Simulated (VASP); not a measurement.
# HfZr3S8 (P-3m1) in VASP: single point with PBEsol

Aim: the single point of HfZr3S8 with PBEsol.

All numbers are computed with VASP 6.6.1; they aren't measurements. Logs are shortened: lines on timing, memory, paths and dates and some standing lists are left out, and cuts for length are marked.

## (1) The cell of the first run

It takes space group P-3m1 (No. 164, trigonal). Conventional cell: a = 7.237 Å, b = 7.237 Å, c = 5.901 Å, α = 90.00°, β = 90.00°, γ = 120.00°. Hf (site symmetry -3m) has 6 S at 2.53 Å within 3.3 Å. Within 3.4 Å of Zr (site symmetry 2/m) lie 6 S at 2.55 Å. S (site symmetry m) has 1 Hf at 2.53 Å and 2 Zr at 2.55 Å within 3.3 Å. Within 3.4 Å of S (site symmetry 3m) lie 3 Zr at 2.55 Å.

## (2) Single point, PBEsol

INCAR

```
PREC     = Accurate       # precision mode
ENCUT    = 500            # plane-wave cutoff, eV
EDIFF    = 1E-6           # SCF threshold, eV
ISMEAR   = 0              # smearing method
SIGMA    = 0.02           # smearing width, eV
LREAL    = False          # projectors in reciprocal space
LASPH    = True           # aspherical terms in the spheres
NELM     = 120            # most SCF steps
ALGO     = Normal         # electronic algorithm
ISIF     = 2              # what is computed and relaxed
LWAVE    = False          # write WAVECAR
LCHARG   = True           # write CHGCAR
GGA      = PS             # functional
LELF     = True           # ELF
LVHAR    = True         
NBANDS   = 59             # bands
GGA_COMPAT= False
```

KPOINTS

```
regular mesh
0
Gamma
  6 6 6
```

POSCAR

```
HfZr3S8
1.0
    0.0000000000      0.0000000000     -5.9006557059
   -3.6187329860      6.2678293909      0.0000000000
    7.2374659721      0.0000000000      0.0000000000
Hf Zr S
1 3 8
Direct
    0.0000000000      0.5000000000      0.5000000000
    0.0000000000      0.0000000000      0.5000000000
    0.0000000000      0.5000000000      0.0000000000
    0.0000000000      0.0000000000      0.0000000000
    0.2459138472      0.1690822009      0.3345411005
    0.2459138472      0.6654588995      0.3345411005
    0.2466984332      0.1666666667      0.8333333333
    0.2459138472      0.6654588995      0.8309177991
    0.7540861528      0.3345411005      0.1690822009
    0.7533015668      0.8333333333      0.1666666667
    0.7540861528      0.3345411005      0.6654588995
    0.7540861528      0.8309177991      0.6654588995
```

Potentials or basis: VASP PAW PBE potentials, release 64 (Hf_pv, Zr_sv, S).

The run is started by

```
$ cat potpaw_PBE.64/Hf_pv/POTCAR potpaw_PBE.64/Zr_sv/POTCAR potpaw_PBE.64/S/POTCAR > POTCAR
$ mpirun -np 1 vasp_std > vasp.out
```

OUTCAR:

```text
PREC = Accurate
   ENCUT = 500
   EDIFF = 1E-6
   ISMEAR = 0
   LREAL = False
   LASPH = True
   NELM = 120
   ISIF = 2
   GGA = PS

 ion  position               nearest neighbor table
   1  0.000  0.500  0.500-   6 2.53  11 2.53   9 2.53   8 2.53   5 2.53  12 2.53   3 3.62   3 3.62
                             2 3.62   2 3.62   4 3.62   4 3.62
   2  0.000  0.000  0.500-   7 2.55  10 2.55   5 2.55  12 2.55  11 2.55   6 2.55   4 3.62   4 3.62
                             1 3.62   1 3.62   3 3.62   3 3.62
   3  0.000  0.500  0.000-   7 2.55  10 2.55   9 2.55   8 2.55   6 2.55  11 2.55   1 3.62   1 3.62
                             4 3.62   4 3.62   2 3.62   2 3.62
   4  0.000  0.000  0.000-   7 2.55  10 2.55   5 2.55  12 2.55   8 2.55   9 2.55   2 3.62   2 3.62
                             3 3.62   3 3.62   1 3.62   1 3.62
   5  0.246  0.169  0.335-   1 2.53   2 2.55   4 2.55
   6  0.246  0.665  0.335-   1 2.53   3 2.55   2 2.55
   7  0.247  0.167  0.833-   2 2.55   3 2.55   4 2.55
   8  0.246  0.665  0.831-   1 2.53   3 2.55   4 2.55
   9  0.754  0.335  0.169-   1 2.53   3 2.55   4 2.55
  10  0.753  0.833  0.167-   2 2.55   3 2.55   4 2.55
  11  0.754  0.335  0.665-   1 2.53   3 2.55   2 2.55
  12  0.754  0.831  0.665-   1 2.53   2 2.55   4 2.55

  LATTYP: Found a hexagonal cell.
 ALAT       =     7.2374659721
 C/A-ratio  =     0.8152930499

  Lattice vectors:

 A1 = (  -3.6187329860,   6.2678293909,   0.0000000000)
 A2 = (   7.2374659721,   0.0000000000,   0.0000000000)
 A3 = (   0.0000000000,   0.0000000000,  -5.9006557059)

Analysis of symmetry for initial positions (statically):
=====================================================================
 Subroutine PRICEL returns:
 Original cell was already a primitive cell.

 Routine SETGRP: Setting up the symmetry group for a
 hexagonal supercell.

 Subroutine GETGRP returns: Found 12 space group operations
 (whereof  4 operations were pure point group operations)
 out of a pool of 24 trial point group operations.

The static configuration has the point symmetry C_2h.
 The point group associated with its full space group is D_3d.

Analysis of symmetry for dynamics (positions and initial velocities):
=====================================================================
 Subroutine PRICEL returns:
 Original cell was already a primitive cell.

 Routine SETGRP: Setting up the symmetry group for a
 hexagonal supercell.

 Subroutine GETGRP returns: Found 12 space group operations
 (whereof  4 operations were pure point group operations)
 out of a pool of 24 trial point group operations.

The dynamic configuration has the point symmetry C_2h.
 The point group associated with its full space group is D_3d.

 Subroutine INISYM returns: Found 12 space group operations
 (whereof  4 operations are pure point group operations),
 and found     1 'primitive' translations

----------------------------------------------------------------------------------------

                                     Primitive cell

  volume of cell :     267.6726

  direct lattice vectors                    reciprocal lattice vectors
     0.000000000  0.000000000 -5.900655706     0.000000000  0.000000000 -0.169472691
    -3.618732986  6.267829391  0.000000000     0.000000000  0.159544866  0.000000000
     7.237465972  0.000000000  0.000000000     0.138169907  0.079772433  0.000000000

  length of vectors
     5.900655706  7.237465972  7.237465972     0.169472691  0.159544866  0.159544866

  position of ions in fractional coordinates (direct lattice)
     0.000000000  0.500000000  0.500000000
     0.000000000  0.000000000  0.500000000
     0.000000000  0.500000000  0.000000000
     0.000000000  0.000000000  0.000000000
     0.245913847  0.169082201  0.334541100
     0.245913847  0.665458900  0.334541100
     0.246698433  0.166666667  0.833333333
     0.245913847  0.665458900  0.830917799
     0.754086153  0.334541100  0.169082201
     0.753301567  0.833333333  0.166666667
     0.754086153  0.334541100  0.665458900
     0.754086153  0.830917799  0.665458900

  ion indices of the primitive-cell ions
   primitive index   ion index
                 1           1
                 2           2
                 3           3
                 4           4
                 5           5
                 6           6
                 7           7
                 8           8
                 9           9
                10          10
                11          11
                12          12

----------------------------------------------------------------------------------------

 KPOINTS: regular mesh

Automatic generation of k-mesh.
 Grid dimensions read from file:
 generate k-points for:    6    6    6

 Generating k-lattice:

  Cartesian coordinates                     Fractional coordinates (reciprocal lattice)
     0.000000000  0.000000000 -0.028245448     0.166666667  0.000000000  0.000000000
     0.000000000  0.026590811  0.000000000     0.000000000  0.166666667  0.000000000
     0.023028318  0.013295405  0.000000000     0.000000000  0.000000000  0.166666667

  Length of vectors
     0.028245448  0.026590811  0.026590811

  Shift w.r.t. Gamma in fractional coordinates (k-lattice)
     0.000000000  0.000000000  0.000000000

 Subroutine IBZKPT returns following result:
 ===========================================

 Found     34 irreducible k-points:

 Following reciprocal coordinates:
            Coordinates               Weight
  0.000000  0.000000  0.000000      1.000000
  0.166667  0.000000  0.000000      2.000000
  0.333333  0.000000  0.000000      2.000000
  0.500000  0.000000  0.000000      1.000000
  0.000000  0.166667  0.000000      6.000000
  0.166667  0.166667  0.000000      6.000000
[... 16 lines left out ...]
  0.333333  0.166667  0.166667     12.000000
  0.500000  0.166667  0.166667      6.000000
 [... further k-points ...]
   k-points           NKPTS =     34   k-points in BZ     NKDIM =     34   number of bands    NBANDS=     59
   number of dos      NEDOS =    301   number of ions     NIONS =     12
   total plane-waves  NPLWV = 139968
   dimension x,y,z NGX =    48 NGY =   54 NGZ =   54
   dimension x,y,z NGXF=    96 NGYF=  108 NGZF=  108
   ions per type =               1   3   8
   NGX,Y,Z   is equivalent  to a cutoff of  13.52, 12.40, 12.40 a.u.
   NGXF,Y,Z  is equivalent  to a cutoff of  27.05, 24.81, 24.81 a.u.
 SYSTEM =  unknown system
   PREC   = accura    normal or accurate (medium, high low for compatibility)
   ISTART =      0    job   : 0-new  1-cont  2-samecut
   ICHARG =      2    charge: 1-file 2-atom 10-const
   ISPIN  =      1    spin polarized calculation?
   LNONCOLLINEAR =      F non collinear calculations
   LSORBIT =      F    spin-orbit coupling
   LASPH  =      T    aspherical Exc in radial PAW
   ENCUT  =  500.0 eV  36.75 Ry    6.06 a.u.  10.76 13.20 13.20*2*pi/ulx,y,z
   NELM   =    120;   NELMIN=  2; NELMDL= -5     # of ELM steps
   EDIFF  = 0.1E-05   stopping-criterion for ELM
   LREAL  =      F    real-space projection
   EDIFFG = 0.1E-04   stopping-criterion for IOM
   NSW    =      0    number of steps for IOM
   IBRION =     -1    ionic relax: 0-MD 1-quasi-New 2-CG
   NFREE  =      0    steps in history (QN), initial steepest desc. (CG)
   ISIF   =      2    stress and relaxation
   ISYM   =      2    0-nonsym 1-usesym 2-fastsym
   POTIM  = 0.5000    time-step for ionic-motion
   TEBEG  =    0.0;   TEEND  =   0.0 temperature during run
   PSTRESS=    0.0 pullay stress
   NELECT =      94.0000    total number of electrons
   NUPDOWN=      -1.0000    fix difference up-down
   EMIN   =  10.00;   EMAX   =-10.00  energy-range for DOS
   EFERMI =   0.00;   METHOD = LEGACY
   ISMEAR =     0;   SIGMA  =   0.02  broadening in eV -4-tet -1-fermi 0-gaus
   EFERMI_NEDOS =   21; number of points for ismear=-14 and -15
   IALGO  =     38    algorithm
   IMIX   =      4    mixing-type and parameters
     AMIX     =   0.40;   BMIX     =  1.00
     AMIX_MAG =   1.60;   BMIX_MAG =  1.00
  volume/ion in A,a.u.               =      22.31       150.53
  Fermi-wavevector in a.u.,A,eV,Ry     =   1.155002  2.182638 18.150579  1.334030
  Thomas-Fermi vector in A             =   2.291634
   LORBIT       =      0    0 simple, 1 ext, 2 COOP (PROOUT), +10 PAW based schemes
   GGA     = PS    functional components
   LHFCALC =     F    Hartree Fock is set to
   AEXX    =    0.0000 exact exchange contribution
   IVDW    =     0    specifies the selected vdW correction
   LEPSILON=     F    determine dielectric tensor
   LRPA    =     F    only Hartree local field effects (RPA)
 non-spin polarized calculation
 Gauss-broadening in eV      SIGMA  =   0.02
  energy-cutoff  :      500.00
  volume of cell :      267.67
 maximum number of plane-waves:      6837
 NGX is ok and might be reduce to    48
   NGX = 21   NGY = 27   NGZ = 27

 number of electron      94.0000005 magnetization

 Free energy of the ion-electron system (eV)
  ---------------------------------------------------
  ext. energy  EPLUGINS =         0.00000000
  ---------------------------------------------------
  free energy    TOTEN  =       -91.74076309 eV

  energy without entropy =      -91.74076309  energy(sigma->0) =      -91.74076309

 E-fermi :   4.4732     XC(G=0):  -9.8489

 val. band max:        4.3654103987   @ k =   0.0000   0.1667   0.0000
 cond. band min:       5.1447309327   @ k =   0.5000   0.0000   0.0000
 fundamental gap:      0.7793205340
 Fermi energy:         4.4731607558

 k-point     1 :       0.0000    0.0000    0.0000
  band No.  band energies     occupation
      1     -44.4357      2.00000
      2     -44.4181      2.00000
      3     -44.4181      2.00000
      4     -26.2155      2.00000
      5     -26.2155      2.00000
      6     -26.2029      2.00000
[... 51 lines left out ...]
     58       8.2653      0.00000
     59       8.2653      0.00000

 k-point     2 :       0.1667    0.0000    0.0000
  band No.  band energies     occupation
      1     -44.4357      2.00000
      2     -44.4181      2.00000
      3     -44.4181      2.00000
      4     -26.2155      2.00000
      5     -26.2155      2.00000
      6     -26.2029      2.00000
[... 51 lines left out ...]
     58       8.2627      0.00000
     59       8.2703      0.00000

 k-point     3 :       0.3333    0.0000    0.0000
  band No.  band energies     occupation
      1     -44.4357      2.00000
      2     -44.4181      2.00000
      3     -44.4181      2.00000
      4     -26.2155      2.00000
      5     -26.2155      2.00000
      6     -26.2030      2.00000
[... 1238 lines left out ...]
      5     -26.2143      2.00000
      6     -26.2029      2.00000
[... 51 lines left out ...]
     58       8.1297      0.00000
     59       8.1651      0.00000

 k-point    24 :       0.5000    0.1667    0.1667
  band No.  band energies     occupation
      1     -44.4328      2.00000
      2     -44.4210      2.00000
      3     -44.4181      2.00000
      4     -26.2150      2.00000
      5     -26.2143      2.00000
      6     -26.2030      2.00000
[... 51 lines left out ...]
     58       8.1300      0.00000
     59       8.1370      0.00000

 [... further k-points ...]
[... 5 lines left out ...]
  --------------------------------------------------------------------------------------
  -------------------------------------------------------------------------------------
  Total       -0.1602550     -0.1602550     -0.0793627     -0.0000000      0.0000000      0.0000000
  in kB       -0.9592201     -0.9592201     -0.4750323     -0.0000000      0.0000000      0.0000000
  external PRESSURE =      -0.7978242 kB  Pullay stress =       0.0000000 kB

 VOLUME and BASIS-vectors are now :
 -----------------------------------------------------------------------------
  energy-cutoff  :      500.00
  volume of cell :      267.67
      direct lattice vectors                 reciprocal lattice vectors
     0.000000000  0.000000000 -5.900655706     0.000000000  0.000000000 -0.169472691
    -3.618732986  6.267829391  0.000000000     0.000000000  0.159544866  0.000000000
     7.237465972  0.000000000  0.000000000     0.138169907  0.079772433  0.000000000

 POSITION                                       TOTAL-FORCE (eV/Angst)
 -----------------------------------------------------------------------------------
      1.80937      3.13391      0.00000         0.000000      0.000000     -0.000000
      3.61873      0.00000      0.00000         0.000000      0.000000     -0.000000
     -1.80937      3.13391      0.00000         0.000000      0.000000     -0.000000
      0.00000      0.00000      0.00000         0.000000      0.000000     -0.000000
      1.80937      1.05978     -1.45105         0.000000      0.035411      0.006188
      0.01311      4.17098     -1.45105         0.030667     -0.017706      0.006188
      5.42810      1.04464     -1.45568         0.000000      0.000000     -0.015830
      3.60562      4.17098     -1.45105        -0.030667     -0.017706      0.006188
      0.01311      2.09685     -4.44960         0.030667      0.017706     -0.006188
     -1.80937      5.22319     -4.44497         0.000000      0.000000      0.015830
      3.60562      2.09685     -4.44960        -0.030667      0.017706     -0.006188
      1.80937      5.20805     -4.44960        -0.000000     -0.035411     -0.006188
 -----------------------------------------------------------------------------------
    total drift:                                0.000000      0.000000      0.000000

  FREE ENERGIE OF THE ION-ELECTRON SYSTEM (eV)
  ---------------------------------------------------
  free  energy   TOTEN  =       -91.7407630866 eV

  energy  without entropy=      -91.7407630866  energy(sigma->0) =      -91.74076309
```

It took 7.5 min on 1 thread of AMD EPYC 7R13 (Zen 3), shared host; peak memory 0.61 GiB.

What came out:

```
Free energy            : -91.7408 eV
Pressure               : -0.1 GPa
Largest force          : 0.036 eV/Å
Band gap on the k mesh : 0.78 eV (least direct gap 0.97 eV)
```

Forces in eV/Å, atoms in the order of the input:
```
Hf   0.000  0.000  0.000
Zr   0.000  0.000  0.000
Zr   0.000  0.000  0.000
Zr   0.000  0.000  0.000
S    0.000  0.035  0.006
S    0.031 -0.018  0.006
S    0.000  0.000 -0.016
S   -0.031 -0.018  0.006
S    0.031  0.018 -0.006
S    0.000  0.000  0.016
S   -0.031  0.018 -0.006
S    0.000 -0.035 -0.006
```

Caveat: the PAW data sets were made with another functional, which shifts forces and pressure a little; spin-orbit coupling is left out, which moves the levels of the heavy elements; this functional lacks dispersion, which binds the layers, so the pressure and a relaxed spacing across them are unreliable. A k mesh can miss the band edges.
